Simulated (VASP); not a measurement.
ZrBrN, 6 atoms in the cell. The typed cell holds 6 atoms: a = 3.496 Å, b = 3.496 Å, c = 13.874 Å, α = 90.00°, β = 90.00°, γ = 120.00°. The cell comes from a database or a generator and needn't be the stable form of this composition. The cell isn't the ideal one: atoms moved at random, drawn with an rms of 0.05 Å.

```yaml
Program: VASP 6.6.1
Task: single point
Functional: PBE
Potentials_or_basis: VASP PAW PBE potentials, release 64 (Zr_sv, Br, N)
Cutoff: 520 eV
k_mesh: 9 × 9 × 2
Occupations: fermi-dirac, width 0.05 eV
Spin: no spin polarisation
Further_INCAR_settings: ALGO = Normal; EDIFF = 1e-07; NBANDS = 33
```

Potentials or basis: VASP PAW PBE potentials, release 64 (Zr_sv, Br, N).

Launch:

```sh
$ cat potpaw_PBE.64/Zr_sv/POTCAR potpaw_PBE.64/Br/POTCAR potpaw_PBE.64/N/POTCAR > POTCAR
$ mpirun -np 1 vasp_std > vasp.out
```

Hardware: 1 thread of AMD EPYC 9R14 (Zen 4) (shared host).

Problem. Estimate the wall time of this run.

Solution. It took 6.8 min on 1 thread of AMD EPYC 9R14 (Zen 4), on a shared host, peak memory 0.48 GiB. Counts: scf iterations 18, k points 82.
